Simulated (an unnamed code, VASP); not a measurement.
# TiSe2 in two plane-wave programs

Aim: how closely do two programs agree when they are given the same cell, functional and k mesh? The cell is taken from a series of runs on this material, whose earlier steps may have relaxed, scaled, displaced or heated it; both programs get it as it stands.

Method: plane waves, with VASP 6.6.1 beside it; PBE, in the unnamed code.

## (1) Starting point

Symmetry: P-3m1, No. 164, trigonal system. Conventional cell: a = 3.542 Å, b = 3.542 Å, c = 6.719 Å, α = 90.00°, β = 90.00°, γ = 120.00°. Ti has 6 Se at 2.56 Å nearest. Nearest to Se lie 3 Ti at 2.56 Å. Farther neighbours and most contacts between anions are not listed.

Structure file:

```xyz
3
Lattice="3.5423 0.0000 0.0000 -1.7712 3.0677 0.0000 0.0000 0.0000 6.7191" Properties=species:S:1:pos:R:3 pbc="T T T"
Ti    0.0000    0.0000    0.0000
Se    0.0000    2.0452    1.5464
Se    1.7712    1.0226    5.1727
```

## (2) VASP: relaxation of cell and atoms, PBE

The relaxed volume is the usual yardstick between codes: in a stiff, nearly cubic crystal its relative difference is about their pressure difference at one cell divided by the bulk modulus.

Lines of VASP's logs that name or quote its potential files are left out.

File INCAR:

```
SYSTEM = TiSe2
PREC = Accurate
ENCUT = 500
EDIFF = 1E-07
NELM = 120
ISMEAR = 1
SIGMA = 0.2
LREAL = .FALSE.
ALGO = Normal
GGA = PE
NBANDS = 18
LASPH = .TRUE.
LORBIT = 11
LWAVE = .FALSE.
LCHARG = .FALSE.
ISIF = 3
IBRION = 2
NSW = 80
EDIFFG = -0.005
GGA_COMPAT = .FALSE.
NELMIN = 4
KPAR = 2
```

File POSCAR:

```
TiSe2
1.0
    3.5423140000      0.0000000000      0.0000000000
   -1.7711570000      3.0677340000      0.0000000000
    0.0000000000      0.0000000000      6.7190590000
Ti Se
1 2
Direct
    0.0000000000      0.0000000000      0.0000000000
    0.3333333333      0.6666666667      0.2301462154
    0.6666666667      0.3333333333      0.7698537846
```

File KPOINTS:

```
Automatic mesh
0
Gamma
9 9 4
0 0 0
```

PAW data sets: Ti_sv and Se (PBE family, release 64).

On the command line:

```bash
$ mpirun -np 2 vasp_std
```

Numbers of over 12 decimals in the logs are rounded to 6 here.

The log of the run:

```text
[banner, memory and clock lines left out]
running    2 mpi-ranks, on    1 nodes
 distrk:  each k-point on    1 cores,    2 groups
 distr:  one band on    1 cores,    1 groups

 POSCAR found type information on POSCAR TiSe
 POSCAR found :  2 types and       3 ions
 LDA part: xc-table for (Slater+PW92), standard interpolation
 POSCAR, INCAR and KPOINTS ok, starting setup
 FFT: planning ... GRIDC
 FFT: planning ... GRID_SOFT
 FFT: planning ... GRID
 WAVECAR not read
 entering main loop
       N       E                     dE             d eps       ncg     rms          rms(c)
DAV:   1     0.197679403957E+03    0.19768E+03   -0.11187E+04  1548   0.124E+03
DAV:   2    -0.160006051111E+01   -0.19928E+03   -0.19446E+03  1696   0.324E+02
DAV:   3    -0.207139109115E+02   -0.19114E+02   -0.18561E+02  2334   0.946E+01
DAV:   4    -0.213586909282E+02   -0.64478E+00   -0.64347E+00  1928   0.165E+01
DAV:   5    -0.213906433851E+02   -0.31952E-01   -0.31940E-01  2360   0.311E+00    0.122E+01
DAV:   6    -0.199006563536E+02    0.14900E+01   -0.33863E+01  1718   0.437E+01    0.119E+01
DAV:   7    -0.185522810186E+02    0.13484E+01   -0.24659E+01  1928   0.336E+01    0.504E+00
DAV:   8    -0.182510886584E+02    0.30119E+00   -0.32615E+00  1680   0.138E+01    0.199E+00
DAV:   9    -0.182120065236E+02    0.39082E-01   -0.24201E-01  1740   0.376E+00    0.715E-01
DAV:  10    -0.182092293093E+02    0.27772E-02   -0.37364E-02  1836   0.141E+00    0.238E-01
DAV:  11    -0.182101791970E+02   -0.94989E-03   -0.86375E-03  1830   0.677E-01    0.210E-01
DAV:  12    -0.182094491910E+02    0.73001E-03   -0.34361E-03  1828   0.421E-01    0.352E-02
DAV:  13    -0.182094788948E+02   -0.29704E-04   -0.10795E-04  1734   0.928E-02    0.367E-02
DAV:  14    -0.182094610100E+02    0.17885E-04   -0.16499E-04  2010   0.907E-02    0.927E-03
DAV:  15    -0.182094624413E+02   -0.14314E-05   -0.11062E-05  1732   0.295E-02    0.341E-03
DAV:  16    -0.182094624491E+02   -0.77325E-08   -0.14257E-06  1706   0.874E-03    0.200E-03
DAV:  17    -0.182094624697E+02   -0.20670E-07   -0.56991E-08  1176   0.214E-03
   1 F= -.18209462E+02 E0= -.18209640E+02  d E =-.182095E+02
 curvature:   0.00 expect dE= 0.000E+00 dE for cont linesearch  0.000E+00
 trial: gam= 0.00000 g(F)=  0.214E-04 g(S)=  0.108E-03 ort = 0.000E+00 (trialstep = 0.100E+01)
 search vector abs. value=  0.129E-03
 bond charge predicted
       N       E                     dE             d eps       ncg     rms          rms(c)
DAV:   1    -0.182106909427E+02   -0.12285E-02   -0.25824E-02  1630   0.179E+00    0.313E-01
DAV:   2    -0.182107562748E+02   -0.65332E-04   -0.20635E-02  1792   0.119E+00    0.228E-01
DAV:   3    -0.182095181254E+02    0.12381E-02   -0.83260E-03  1802   0.617E-01    0.687E-02
DAV:   4    -0.182094466410E+02    0.71484E-04   -0.54897E-04  1646   0.196E-01    0.175E-02
DAV:   5    -0.182094540560E+02   -0.74150E-05   -0.31570E-05  1956   0.401E-02    0.121E-02
DAV:   6    -0.182094599289E+02   -0.58729E-05   -0.14813E-05  2674   0.169E-02    0.805E-03
DAV:   7    -0.182094608706E+02   -0.94169E-06   -0.36062E-06  1724   0.117E-02    0.201E-03
DAV:   8    -0.182094609192E+02   -0.48635E-07   -0.11163E-06  2148   0.523E-03    0.127E-03
DAV:   9    -0.182094608815E+02    0.37715E-07   -0.50040E-08  1076   0.167E-03
   2 F= -.18209461E+02 E0= -.18209632E+02  d E =0.158823E-05
 trial-energy change:    0.000002  1 .order   -0.000004   -0.000129    0.000121
 step:   0.4820(harm=  0.5171)  dis= 0.00035  next Energy=   -18.209493 (dE=-0.304E-04)
 bond charge predicted
       N       E                     dE             d eps       ncg     rms          rms(c)
DAV:   1    -0.182098202829E+02   -0.35936E-03   -0.69283E-03  1626   0.926E-01    0.161E-01
DAV:   2    -0.182098288724E+02   -0.85894E-05   -0.53893E-03  1774   0.609E-01    0.117E-01
DAV:   3    -0.182095060488E+02    0.32282E-03   -0.22449E-03  1796   0.319E-01    0.369E-02
DAV:   4    -0.182094862879E+02    0.19761E-04   -0.15593E-04  1638   0.105E-01    0.940E-03
DAV:   5    -0.182094894655E+02   -0.31776E-05   -0.85480E-06  1936   0.217E-02    0.622E-03
DAV:   6    -0.182094920650E+02   -0.25995E-05   -0.38387E-06  2668   0.839E-03    0.414E-03
DAV:   7    -0.182094929089E+02   -0.84400E-06   -0.10533E-06  1712   0.634E-03    0.101E-03
DAV:   8    -0.182094928832E+02    0.25772E-07   -0.27294E-07  1642   0.280E-03
   3 F= -.18209493E+02 E0= -.18209667E+02  d E =-.304134E-04
 curvature:  -0.26 expect dE=-0.609E-07 dE for cont linesearch -0.404E-07
 trial: gam=-0.03305 g(F)=  0.378E-08 g(S)=  0.233E-06 ort = 0.450E-05 (trialstep = 0.896E+00)
 search vector abs. value=  0.805E-07
 reached required accuracy - stopping structural energy minimisation
```

OUTCAR, selected parts (step 2):

```text
ion  position               nearest neighbor table
   1  0.000  0.000  0.000-   2 2.56   3 2.56   3 2.56   2 2.56   3 2.56   2 2.56
   2  0.333  0.667  0.230-   1 2.56   1 2.56   1 2.56
   3  0.667  0.333  0.770-   1 2.56   1 2.56   1 2.56

  LATTYP: Found a hexagonal cell.
 ALAT       =     3.5423140000
 C/A-ratio  =     1.8967993803

 Subroutine GETGRP returns: Found 12 space group operations
 (whereof 12 operations were pure point group operations)

The static configuration has the point symmetry D_3d.

 Found     43 irreducible k-points:

   k-points           NKPTS =     43   k-points in BZ     NKDIM =     43   number of bands    NBANDS=     18

   dimension x,y,z NGX =    28 NGY =   28 NGZ =   50
   dimension x,y,z NGXF=    56 NGYF=   56 NGZF=  100

   ENCUT  =  500.0 eV  36.75 Ry    6.06 a.u.   6.46  6.46 12.25*2*pi/ulx,y,z

   NELECT =      24.0000    total number of electrons

 k-points in reciprocal lattice and weights: Automatic mesh
   0.00000000  0.00000000  0.00000000       0.003
   0.11111111  0.00000000  0.00000000       0.019
   0.22222222  0.00000000  0.00000000       0.019
   0.33333333  0.00000000  0.00000000       0.019
   0.44444444  0.00000000  0.00000000       0.019
   0.11111111  0.11111111  0.00000000       0.019
   0.22222222  0.11111111  0.00000000       0.037
   0.33333333  0.11111111  0.00000000       0.037
   0.44444444  0.11111111  0.00000000       0.019
[...]
0.33333333  0.22222222  0.50000000       0.037
   0.33333333  0.33333333  0.50000000       0.006

 average (electrostatic) potential at core
       1 -78.1483       2 -54.2982       3 -54.2982

 E-fermi :   3.5793

 k-point     1 :       0.0000    0.0000    0.0000
  band No.  band energies     occupation
    ...
      6      -8.9823      2.00000
      7      -1.1844      2.00000
      8       1.4404      2.00000
      9       1.4404      2.00000
     10       3.0526      2.00125
     11       4.0815     -0.00220
     12       4.0815     -0.00220
     13       4.1132     -0.00105
     14       4.1132     -0.00105
     15       4.2765     -0.00001
    ...

 k-point     2 :       0.1111    0.0000    0.0000
  band No.  band energies     occupation
    ...
      8       1.0622      2.00000
      9       1.4740      2.00000
     10       2.8662      2.00001
     11       3.2118      2.02606
     12       3.4029      2.01633
     13       4.1448     -0.00047
     14       4.6702     -0.00000
     15       4.7097     -0.00000
     16       6.5715     -0.00000
     17       6.9448     -0.00000
    ...

 k-point     3 :       0.2222    0.0000    0.0000
  band No.  band energies     occupation
    ...
      8       0.4015      2.00000
      9       1.2607      2.00000
     10       1.5216      2.00000
     11       2.8443      2.00000
     12       2.9883      2.00024
     13       3.9675     -0.01926
     14       4.9617     -0.00000
     15       5.0097     -0.00000
     16       6.3857     -0.00000
     17       6.8615     -0.00000
    ...

  Total        0.0025220      0.0025220      0.0013343     -0.0000000     -0.0000000      0.0000000
  in kB        0.0552804      0.0552805      0.0292476     -0.0000000     -0.0000000      0.0000000
  external PRESSURE =       0.0466028 kB  Pullay stress =       0.0000000 kB

  energy-cutoff  :      500.00
  volume of cell :       73.10
      direct lattice vectors                 reciprocal lattice vectors
     3.543571143  0.000000000  0.000000000     0.282201192  0.162928929 -0.000000000
    -1.771785572  3.068822718 -0.000000000    -0.000000000  0.325857859 -0.000000000
     0.000000000  0.000000000  6.721662268    -0.000000000  0.000000000  0.148772723

 POSITION                                       TOTAL-FORCE (eV/Angst)
 -----------------------------------------------------------------------------------
      0.00000      0.00000      0.00000        -0.000000     -0.000000      0.000000
     -0.00000      2.04588      1.54731         0.000000     -0.000000     -0.000198
      1.77179      1.02294      5.17435         0.000000      0.000000      0.000198
 -----------------------------------------------------------------------------------
    total drift:                               -0.000000      0.000000      0.000000

  FREE ENERGIE OF THE ION-ELECTRON SYSTEM (eV)
  ---------------------------------------------------
  free  energy   TOTEN  =       -18.2094928832 eV

  energy  without entropy=      -18.2100150120  energy(sigma->0) =      -18.20966693

 reached required accuracy - stopping structural energy minimisation

 total charge
# of ion       s       p       d       tot
------------------------------------------
    1        2.179   6.158   1.808  10.145
    2        1.472   2.355   0.032   3.859
    3        1.472   2.355   0.032   3.859
--------------------------------------------------
tot          5.123  10.868   1.872  17.863

[... 3 further parts left out ...]
```

## (3) the unnamed code: relaxation of cell and atoms, PBE

Unnamed-code runs on norm-conserving files, of PseudoDojo where its log says so.

The same cell, functional, mesh and smearing now go to the unnamed code, which takes its cutoff from its data sets.

File input.yaml:

```yaml
crystal:
  lattice:
    - [3.5423144203, 0.0, 0.0]
    - [-1.7711572101, 3.0677342762, 0.0]
    - [0.0, 0.0, 6.7190592366]
  atoms:
    - { symbol: Ti, position: [0.0, 0.0, 0.0] }
    - { symbol: Se, position: [0.3333333333, 0.6666666667, 0.2301462317] }
    - { symbol: Se, position: [0.6666666667, 0.3333333333, 0.7698537683] }
kpoints:
  mp_grid: { grid: [9, 9, 4] }
hamiltonian:
  xc: pbe
  pseudopotentials: { kind: nc, accuracy: standard }
scf:
  occupations: { method: methfessel_paxton, width: 0.2 }
output:
  forces: true
  stress: true
  eigenvalues: true
relax:
  adjacent_minimum: "off"
  f_tol: 0.001
  max_steps: 60
  cell: { stress_tol: 0.01 }
```

On the command line:

```bash
$ dft run input.yaml --threads 16 --pin off --max-ram 92160MiB --backend cuda --events-out ev --progress --plain --runs-dir out --max-vram 78GiB
```

The log of the run:

```text
Engine: dft, aarch64-unknown-linux-gnu
Pseudopotentials: kind: nc
Pseudopotential: Ti, nc, valence charge 12, recommended cutoff 1142.878222 eV (normal), Ti.nc.paw (PseudoDojo's, or run here from an input of PseudoDojo's; its table is named by hamiltonian.pseudopotentials.accuracy)
Pseudopotential: Se, nc, valence charge 16, recommended cutoff 1170.089609 eV (normal), Se.nc.paw (PseudoDojo's, or run here from an input of PseudoDojo's; its table is named by hamiltonian.pseudopotentials.accuracy)
Functional definition: PBE
  parameter kappa = 0.804
  parameter beta = 0.066725
  exchange = pbe_x(kappa = kappa, mu = beta*pi^2/3)
  correlation = pbe_c(beta = beta)
[...]
Crystal: 3 atoms, lattice volume = 73.015 Å³
Basis set: ecut = 1170.089609 eV, 6589 PW (Γ), exchange–correlation on 80×80×150 points (8 copies of the dense FFT grid, shifted against one another)
Bands: 27, of which v1, the nominal top of the filled ones, is band 22 counted from 1 (21 counted from 0)
Symmetry: 12 space group operations
Space group: P-3m1 (ITA 164), of the structure as read, at distance tolerance 4.2e-5 Å
k-points: 43 of 324
Non-local potential: Ti, projectors of the file, l = 0: 2, l = 1: 2, l = 2: 2
Non-local potential: Se, projectors of the file, l = 0: 2, l = 1: 2, l = 2: 2
Initial density: superposition of atomic densities (chi_scale 0.1, normalization cell, long waves kept (reshape's long-wave potential 0.16 eV rms))
Initial wavefunctions: pseudopotential atomic-orbital guess
[...]
Functional: x = pbe(κ = 0.804, μ = 0.219515), c = pbe(β = 0.066725)
SCF iter   1: F=—  HF=-8222.240522 eV  |F-HF|=—  |Δ(HF+E_count)|=         —  Δρ=2.21e-1  dr2=8.62e1  ethr=3.10e-3  ⟨swp⟩=5.5  Hψ=4819  notcnv=0
preconditioner: auto → LDOS  [metal: Δε(μ)=0.005 eV  Ē_g=6.038 eV  σ=0.200 eV  W_gap=0.02  n_scr=22 (ndim 8)  ℏωp=17.4 eV  f_vac=0.114  D(μ)=4.88/eV (n_scr^D=48)  β→1.0]
SCF iter   2: F=—  HF=-8216.611489 eV  |F-HF|=—  |Δ(HF+E_count)|=    5.63e0  S|Δr|=    0.00e0  Δρ=5.87e-2  dr2=1.03e0  ethr=3.10e-3  ⟨swp⟩=4.4  Hψ=3071  notcnv=0
[...]
SCF iter   9: F=-8216.518655 eV  HF=-8216.518655 eV  |F-HF|=1.86e-8  |Δ(HF+E_count)|=   1.21e-7  S|Δr|=    0.00e0  Δρ=6.00e-6  dr2=2.49e-8  ethr=2.27e-10  ⟨swp⟩=5.3  Hψ=6874  notcnv=0
SCF 1 converged in 9 iterations: F = -8216.518655 eV  dr2 = 2.49e-8
relax step   1: F+E_penalty+E_count = -8216.51865545 eV  Δ(F+E_penalty+E_count) = +0.000e0 eV  max|allowed force component| = 3.166e-3 eV/Å  Δτ_max = 0.0000 Å  P = +0.041 GPa  Ω = 73.015 Å³  (9 SCF iters, dr2 threshold 1.00e-7 eV, accepted)
[...]
relax step   2: F+E_penalty+E_count = -8216.51863972 eV  Δ(F+E_penalty+E_count) = +1.573e-5 eV  max|allowed force component| = 1.029e-2 eV/Å  Δτ_max = 0.0034 Å  P = +0.001 GPa  Ω = 73.207 Å³  energy of the carried Pulay correction = -1.162e-5 eV  (6 SCF iters, dr2 threshold 1.09e-8 eV, rejected (line search))
[...]
relax step   8: F+E_penalty+E_count = -8216.51868291 eV  Δ(F+E_penalty+E_count) = -1.431e-5 eV  max|allowed force component| = 2.612e-5 eV/Å  Δτ_max = 0.0000 Å  P = +0.001 GPa  Ω = 73.244 Å³  stress off target by 8.88e-4 GPa  SCF on the basis re-selected at this cell (its energy is not comparable with the rows above)  (7 SCF iters)
basis re-selected at this cell: Δ(F+E_penalty+E_count) = -1.431e-5 eV, ΔP = +0.001 GPa vs the last step (what re-selecting the basis moved, of the pressure what is left beyond the Pulay correction that the steps carried, after the strain that the cell walked since its last selection, with what the two solves' SCF thresholds leave and, on support functions, any second-order correction that the steps lacked; it is no measure of the basis error at this ecutwfc). The dense FFT grid was sized anew with the basis: this SCF ran on 40×40×80 points, the steps before it on 40×40×75, so part of this shift can come from that change (see relax.cell in the input reference). [rest of the remark cut]
SCF converged after 7 iterations
Stability not checked: this state was not tested for a lower state beside it, because cold or Methfessel-Paxton smearing, or corrected tetrahedra, fill the levels in a way that the test cannot read (fill_not_monotonic; see scf.lower_state_search)
Free energy (F): -8216.518683 eV
Harris-Foulkes:  -8216.518683 eV  (|F-HF|=3.64e-12)
Internal energy: -8216.519370 eV  (E = F + TS)
E sigma→0 (E₀):  -8216.518855 eV
Entropy (-TS):   0.000687 eV (0.229 meV/atom)
Fermi energy:    8.257975 eV
--- Per-component energies (eV) ---
  E_band       = -980.026788
  E_kinetic    = 4899.304760
  E_local      = -7300.385468  (includes V_loc(G=0)·N_el)
  E_nonlocal   = -2870.373463
  E_hartree    = 2740.752552
  E_xc         = -1554.870397
  E_vxc        = -1190.077737  (∫ρ·V_xc dr)
  E_ewald      = -4130.947353
  E_smearing   = 0.000687  (= −TS)
  E_closure    = 0.000000  (closes the sum)
  Σ components = -8216.518683   (vs F -8216.518683, Δ=0.00e0)
--- Forces (eV/Å), atoms counted from 1 ---
  atom   1  Ti     0.00000000     0.00000000     0.00000000
  atom   2  Se     0.00000000     0.00000000    -0.00002612
  atom   3  Se    -0.00000000    -0.00000000     0.00002612
  max |Σ_I F_I| component: 9.25e-18 eV/Å
--- Stress (GPa, compression-positive) ---
        0.000570      -0.000000      -0.000000
       -0.000000       0.000570       0.000000
       -0.000000       0.000000       0.000888
  P = ⅓ Tr σ = 0.0007 GPa (0.007 kbar)
--- Band table (eV; the first three rows and the last of 43) ---
  k-point 0: bands = [... 18 lower, 6.1061, 7.7199, 8.7596, 8.7596, 8.7786, 8.7786, 8.9595, 11.7349, ... 1 higher]
  k-point 1: bands = [... 18 lower, 6.1117, 6.9618, 8.7514, 8.7514, 8.7598, 8.7598, 9.2267, 11.7771, ... 1 higher]
  k-point 2: bands = [... 18 lower, 6.1174, 6.2533, 8.7278, 8.7278, 8.7567, 8.7567, 9.3556, 11.8193, ... 1 higher]
  k-point 42: bands = [... 18 lower, 4.4457, 5.5408, 6.1442, 6.1442, 9.4116, 9.6447, 9.6447, 11.4090, ... 1 higher]
--- Relaxed structure (7 steps of the walk, 6 accepted, 1 SCFs on fresh bases) ---
  F+E_penalty+E_count = -8216.51868291 eV   max|allowed force component| = 2.612e-5 eV/Å   (the final SCF, on the basis selected at the relaxed cell)
  cell:  # Å, volume = 73.2441 Å³
    - [3.544479, -2.8885069518543086e-11, 3.3054462939991736e-19]
    - [-1.772239, 3.069609, -1.6527231469995808e-19]
    - [6.269767958880749e-19, 0, 6.731896]
  atoms:
    - { symbol: Ti, position: [0, 0, 0.0] }
    - { symbol: Se, position: [0.333333, 0.666667, 0.229537] }
    - { symbol: Se, position: [0.666667, 0.333333, 0.770463] }
```

Run time: 4.8 s. Hardware: 1 × NVIDIA GB200 (shared by up to 2 runs) with 16 threads of Arm Neoverse V2, shared host; peak memory 1 GiB.

The column dr2 measures how far the density is from self-consistency, as an energy; F and HF (Harris–Foulkes) agree once it is small.

## (4) Differences

Known differences besides the potentials themselves: the data sets hold 44 valence electrons in the unnamed code (on norm-conserving files, of PseudoDojo where its log says so) and 24 in VASP; the cutoff is 1170.09 eV in the unnamed code and 500 eV in VASP; the unnamed code adds a Pulay correction to the stress that steers its cell, VASP none. Total energies have different zeros and are not compared.

The two programs side by side:

```
                                         quantity  unnamed  VASP  difference
                                      volume (Å³)   73.24  73.10     +0.20 %
edge a after relaxation, in the typed setting (Å)   3.545  3.544     +0.03 %
edge c after relaxation, in the typed setting (Å)   6.732  6.722     +0.15 %
```

## (5) Results

```
difference in volume (relaxation of cell and atoms, PBE) : 0.20 %
```

In words: The difference in volume is 0.20 % (relaxation of cell and atoms, PBE), within the 1.2 % picked in this series as the mark of a large difference, as far as the stopping tolerances let one tell. The data sets hold unlike numbers of valence electrons (44 in the unnamed code and 24 in VASP), so part of the differences may come from the potentials. Such differences can come from data sets, numerical settings and the points named under the comparisons, not from the functional's error against experiment.

[Lines on the potential files, build, host, timing and source positions are cut from VASP's logs without a mark.]

[Logs are printed without paths, hosts, clocks, repeated set-up lines and the standing remarks that a program may print on its own settings, such as how far it seeks lower states.]

[Hosts, paths, dates, database ids (printed as entryN), source tags and the programs' standing remarks are cut or masked in the printed files.]

[VASP runs that did not converge can be left out without a line of their own.]
